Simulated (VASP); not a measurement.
# Gap, carriers and strain in HfS2

Wanted: where the band edges of HfS2 lie, how heavy the carriers are and how strain moves the gap. The start is a computed cell from the Materials Project.

Method: PBE; plane waves and PAW (Hf_pv, S), in the first sound run; inputs show where later runs differ, in VASP 6.6.1.

**1. The structure**

It takes space group P-3m1 (No. 164, trigonal). The conventional cell has a = 3.640 Å, b = 3.640 Å, c = 6.056 Å, α = 90.00°, β = 90.00°, γ = 120.00°. Nearest to Hf lie 6 S at 2.54 Å. Nearest to S lie 3 Hf at 2.54 Å. Farther neighbours and most contacts between anions are not listed.

Structure file:

```cif
data_structure
_symmetry_space_group_name_H-M 'P-3m1'
_symmetry_Int_Tables_number 164
_cell_length_a 3.6397
_cell_length_b 3.6397
_cell_length_c 6.0556
_cell_angle_alpha 90.000
_cell_angle_beta 90.000
_cell_angle_gamma 120.000
_cell_volume 69.47
loop_
_atom_site_label
_atom_site_type_symbol
_atom_site_symmetry_multiplicity
_atom_site_Wyckoff_symbol
_atom_site_fract_x
_atom_site_fract_y
_atom_site_fract_z
_atom_site_occupancy
Hf1 Hf 1 a 0.00000 0.00000 0.00000 1
S1 S 2 d 0.66667 0.33333 0.76395 1
```

**2. Relaxation of the atoms**

The cell is kept as given; the atoms are relaxed first, so that no residual force shifts the band edges.

INCAR

```
SYSTEM = HfS2
PREC = Accurate
ENCUT = 400
EDIFF = 1E-06
NELM = 100
ISMEAR = 0
SIGMA = 0.02
LREAL = .FALSE.
ALGO = Normal
GGA = PE
NBANDS = 17
LASPH = .TRUE.
LORBIT = 11
LWAVE = .FALSE.
LCHARG = .FALSE.
KPAR = 4
IBRION = 2
NSW = 40
ISIF = 2
EDIFFG = -0.005
```

POSCAR

```
HfS2
1.0
    3.6396640000      0.0000000000      0.0000000000
   -1.8198320000      3.1520420000      0.0000000000
    0.0000000000      0.0000000000      6.0555620000
Hf S
1 2
Direct
    0.0000000000      0.0000000000      0.0000000000
    0.6666670000      0.3333330000      0.7639520000
    0.3333330000      0.6666670000      0.2360480000
```

KPOINTS

```
Automatic mesh
0
Gamma
8 8 6
0 0 0
```

PAW data sets: Hf_pv and S (PBE family, release 64).

On the command line:

```bash
> mpirun -np 4 vasp_std
```

Output:

```text
[banner, memory and clock lines left out]
running    4 mpi-ranks, on    1 nodes
 distrk:  each k-point on    1 cores,    4 groups
 distr:  one band on    1 cores,    1 groups

 POSCAR found type information on POSCAR HfS
 POSCAR found :  2 types and       3 ions
 LDA part: xc-table for (Slater+PW92), standard interpolation
 POSCAR, INCAR and KPOINTS ok, starting setup
 FFT: planning ... GRIDC
 FFT: planning ... GRID_SOFT
 FFT: planning ... GRID
 WAVECAR not read
 entering main loop
       N       E                     dE             d eps       ncg     rms          rms(c)
DAV:   1     0.829470738082E+02    0.82947E+02   -0.95405E+03  1700   0.928E+02
DAV:   2    -0.198911094790E+02   -0.10284E+03   -0.10033E+03  2240   0.219E+02
DAV:   3    -0.246837564819E+02   -0.47926E+01   -0.47801E+01  2306   0.433E+01
DAV:   4    -0.247414542348E+02   -0.57698E-01   -0.57668E-01  2350   0.555E+00
DAV:   5    -0.247427249819E+02   -0.12707E-02   -0.12706E-02  2411   0.751E-01    0.493E+01
DAV:   6    -0.230054129050E+02    0.17373E+01   -0.48193E+00  1991   0.106E+01    0.367E+01
DAV:   7    -0.229747651923E+02    0.30648E-01   -0.17477E+00  2339   0.757E+00    0.351E+00
DAV:   8    -0.229108343786E+02    0.63931E-01   -0.30792E-01  2042   0.310E+00    0.177E+00
DAV:   9    -0.229081535602E+02    0.26808E-02   -0.26160E-02  2268   0.990E-01    0.760E-01
DAV:  10    -0.229082628000E+02   -0.10924E-03   -0.30314E-03  2185   0.290E-01    0.357E-01
DAV:  11    -0.229083342623E+02   -0.71462E-04   -0.12887E-04  2196   0.800E-02    0.145E-01
DAV:  12    -0.229083374658E+02   -0.32034E-05   -0.24647E-05  2135   0.275E-02    0.286E-02
DAV:  13    -0.229083403169E+02   -0.28512E-05   -0.66950E-06  2054   0.145E-02    0.103E-02
DAV:  14    -0.229083405869E+02   -0.27000E-06   -0.93943E-07  1805   0.620E-03
   1 F= -.22908341E+02 E0= -.22908341E+02  d E =-.229083E+02
 curvature:   0.00 expect dE= 0.000E+00 dE for cont linesearch  0.000E+00
 trial: gam= 0.00000 g(F)=  0.225E-02 g(S)=  0.000E+00 ort = 0.000E+00 (trialstep = 0.100E+01)
 search vector abs. value=  0.225E-02
 bond charge predicted
       N       E                     dE             d eps       ncg     rms          rms(c)
DAV:   1    -0.229095505872E+02   -0.12103E-02   -0.11594E-01  1725   0.155E+00    0.403E-01
DAV:   2    -0.229099409346E+02   -0.39035E-03   -0.50847E-03  2208   0.402E-01    0.243E-01
DAV:   3    -0.229099240978E+02    0.16837E-04   -0.93494E-05  2287   0.612E-02    0.994E-02
DAV:   4    -0.229099214698E+02    0.26280E-05   -0.23412E-05  2183   0.242E-02    0.299E-02
DAV:   5    -0.229099211313E+02    0.33850E-06   -0.74567E-07  1274   0.576E-03
   2 F= -.22909921E+02 E0= -.22909921E+02  d E =-.158054E-02
 trial-energy change:   -0.001581  1 .order   -0.001589   -0.002255   -0.000924
 step:   1.7437(harm=  1.6938)  dis= 0.01286  next Energy=   -22.910261 (dE=-0.192E-02)
 bond charge predicted
       N       E                     dE             d eps       ncg     rms          rms(c)
DAV:   1    -0.229100304948E+02   -0.10902E-03   -0.64409E-02  1713   0.116E+00    0.300E-01
DAV:   2    -0.229102481196E+02   -0.21762E-03   -0.28386E-03  2210   0.300E-01    0.179E-01
DAV:   3    -0.229102386274E+02    0.94923E-05   -0.51006E-05  2265   0.453E-02    0.738E-02
DAV:   4    -0.229102368225E+02    0.18049E-05   -0.13002E-05  2156   0.180E-02    0.222E-02
DAV:   5    -0.229102365538E+02    0.26869E-06   -0.42079E-07  1087   0.433E-03
   3 F= -.22910237E+02 E0= -.22910237E+02  d E =-.189597E-02
 curvature:  -0.84 expect dE=-0.132E-05 dE for cont linesearch -0.132E-05
 trial: gam= 0.00000 g(F)=  0.157E-05 g(S)=  0.000E+00 ort =-0.595E-04 (trialstep = 0.115E+01)
 search vector abs. value=  0.157E-05
 reached required accuracy - stopping structural energy minimisation
```

Elapsed: 27 s, on 4 MPI ranks of Intel Xeon Platinum 8488C (Sapphire Rapids), shared host; peak memory 0.73 GiB.

Lines that name or quote the potential files are left out of all logs, and their timing lines are given in words.

OUTCAR, selected parts (step 2):

```text
ion  position               nearest neighbor table
   1  0.000  0.000  0.000-   2 2.54   3 2.54   2 2.54   3 2.54   2 2.54   3 2.54
   2  0.667  0.333  0.764-   1 2.54   1 2.54   1 2.54
   3  0.333  0.667  0.236-   1 2.54   1 2.54   1 2.54

  LATTYP: Found a hexagonal cell.
 ALAT       =     3.6396640000
 C/A-ratio  =     1.6637695128

 Subroutine GETGRP returns: Found 12 space group operations
 (whereof 12 operations were pure point group operations)

The static configuration has the point symmetry D_3d.

 Found     50 irreducible k-points:

   k-points           NKPTS =     50   k-points in BZ     NKDIM =     50   number of bands    NBANDS=     17

   dimension x,y,z NGX =    24 NGY =   24 NGZ =   40
   dimension x,y,z NGXF=    48 NGYF=   48 NGZF=   80

   ENCUT  =  400.0 eV  29.40 Ry    5.42 a.u.   5.94  5.94  9.88*2*pi/ulx,y,z

   NELECT =      22.0000    total number of electrons

 k-points in reciprocal lattice and weights: Automatic mesh
   0.00000000  0.00000000  0.00000000       0.003
   0.12500000 -0.00000000  0.00000000       0.016
   0.25000000 -0.00000000  0.00000000       0.016
   0.37500000  0.00000000  0.00000000       0.016
   0.50000000 -0.00000000  0.00000000       0.008
   0.12500000  0.12500000  0.00000000       0.016
   0.25000000  0.12500000  0.00000000       0.031
   0.37500000  0.12500000  0.00000000       0.031
   0.25000000  0.25000000  0.00000000       0.016
[...]
0.25000000  0.25000000  0.50000000       0.016
   0.37500000  0.25000000  0.50000000       0.016

 average (electrostatic) potential at core
       1 -39.6286       2 -87.5233       3 -87.5233

 E-fermi :   3.0270

 k-point     1 :       0.0000    0.0000    0.0000
  band No.  band energies     occupation
    ...
      7       0.1910      2.00000
      8       0.1910      2.00000
      9       2.8143      2.00000
     10       2.8447      2.00000
     11       2.8447      2.00000
     12       4.9163      0.00000
     13       4.9163      0.00000
     14       5.5399      0.00000
     15       8.3747      0.00000
     16       8.4002      0.00000
    ...

 k-point     2 :       0.1250   -0.0000    0.0000
  band No.  band energies     occupation
    ...
      7      -0.0219      2.00000
      8       0.2823      2.00000
      9       1.8323      2.00000
     10       2.4530      2.00000
     11       2.8649      2.00000
     12       4.9013      0.00000
     13       5.4000      0.00000
     14       5.8184      0.00000
     15       7.9503      0.00000
     16       8.3684      0.00000
    ...

 k-point     3 :       0.2500   -0.0000    0.0000
  band No.  band energies     occupation
    ...
      7      -0.2834      2.00000
      8       0.3066      2.00000
      9       0.4561      2.00000
     10       1.9134      2.00000
     11       2.4780      2.00000
     12       4.5676      0.00000
     13       6.1417      0.00000
     14       6.3953      0.00000
     15       8.3442      0.00000
     16       8.5720      0.00000
    ...

  Total        0.1665200      0.1665200      0.4294420      0.0000000      0.0000000     -0.0000000
  in kB        3.8403357      3.8403370      9.9039241      0.0000000      0.0000000     -0.0000000
  external PRESSURE =       5.8615323 kB  Pullay stress =       0.0000000 kB

  energy-cutoff  :      400.00
  volume of cell :       69.47
      direct lattice vectors                 reciprocal lattice vectors
     3.639664000  0.000000000  0.000000000     0.274750636  0.158627328  0.000000000
    -1.819832000  3.152042000  0.000000000     0.000000000  0.317254656  0.000000000
     0.000000000  0.000000000  6.055562000     0.000000000  0.000000000  0.165137439

 POSITION                                       TOTAL-FORCE (eV/Angst)
 -----------------------------------------------------------------------------------
      0.00000      0.00000      0.00000         0.000000      0.000000     -0.000000
      1.81983      1.05068      4.61330        -0.000000     -0.000000      0.004033
     -0.00000      2.10136      1.44226         0.000000      0.000000     -0.004033
 -----------------------------------------------------------------------------------
    total drift:                               -0.000000      0.000000      0.000000

  FREE ENERGIE OF THE ION-ELECTRON SYSTEM (eV)
  ---------------------------------------------------
  free  energy   TOTEN  =       -22.9102365538 eV

  energy  without entropy=      -22.9102365538  energy(sigma->0) =      -22.91023655

 reached required accuracy - stopping structural energy minimisation

 total charge
# of ion       s       p       d       tot
------------------------------------------
    1        0.310   6.519   1.426   8.254
    2        1.341   2.427   0.000   3.769
    3        1.341   2.427   0.000   3.769
--------------------------------------------------
tot          2.993  11.374   1.426  15.792

[... 3 further parts left out ...]
```

CONTCAR:

```
HfS2
   1.00000000000000
     3.6396639999999998    0.0000000000000000    0.0000000000000000
    -1.8198319999999999    3.1520419999999998    0.0000000000000000
     0.0000000000000000    0.0000000000000000    6.0555620000000001
  Hf              S
     1     2
Direct
     0.0000000000000000    0.0000000000000000    0.0000000000000000
     0.6666669999999968    0.3333330000000032    0.7618284402026675
     0.3333330000000032    0.6666669999999968    0.2381715597973325
```

The gap is read on the k-mesh alone, so it is an upper bound where the band edges lie off the mesh. Harder data sets than Hf_pv exist (the GW ones), and pressures, volumes and forces can shift noticeably with them. The run keeps the 12 symmetry operations of its start, so it cannot find a distortion of lower symmetry.

Relaxation path:

| step | energy less that of the first step (eV) | largest force (eV/Å) |
| --- | --- | --- |
| 1 | 0.0000 | 0.1529 |
| 2 | -0.0016 | 0.0626 |
| 3 | -0.0019 | 0.0040 |

The atoms that moved most (Å):

| atom | dx | dy | dz | length |
| --- | --- | --- | --- | --- |
| S3 | 0.000 | 0.000 | 0.013 | 0.013 |
| S2 | 0.000 | 0.000 | -0.013 | 0.013 |

The relaxed structure:

```xyz
3
Lattice="3.6397 0.0000 0.0000 -1.8198 3.1520 0.0000 0.0000 0.0000 6.0556" Properties=species:S:1:pos:R:3 pbc="T T T"
Hf    0.0000    0.0000    0.0000
S     1.8198    1.0507    4.6133
S     0.0000    2.1014    1.4423
```

This step gave:

| Quantity | Value |
| --- | --- |
| SCF cycles | 24 |
| electrons | 22 |
| bands | 17 |
| irreducible k-points | 50 |
| symmetry operations | 12 |
| free energy (TOTEN) | -22.91 eV |
| Fermi energy | 3.027 eV |
| pressure | 0.5862 GPa |
| metallic | no |
| valence top at k | 0.125, 0, 0 |
| conduction bottom at k | 0.5, 0, 0.5 |
| least direct gap at k | 0, 0.25, 0.1667 |
| gap on the k-mesh | 1.173 eV |
| least direct gap on the k-mesh | 1.925 eV |

The relaxation ends 0.6 meV an atom lower, with a largest force of 0.0040 eV/Å.

(Continued in part 2 of 10.)

[Lines on the potential files, build, host, timing and source positions are cut from VASP's logs without a mark.]

[Logs are printed without paths, hosts, clocks, repeated set-up lines and the standing remarks that a program may print on its own settings, such as how far it seeks lower states.]

[Hosts, paths, dates, database ids (printed as entryN), source tags and the programs' standing remarks are cut or masked in the printed files.]

[In band tables of VASP the shares of atoms and orbitals are scaled to a sum of 1 inside the atoms' spheres.]
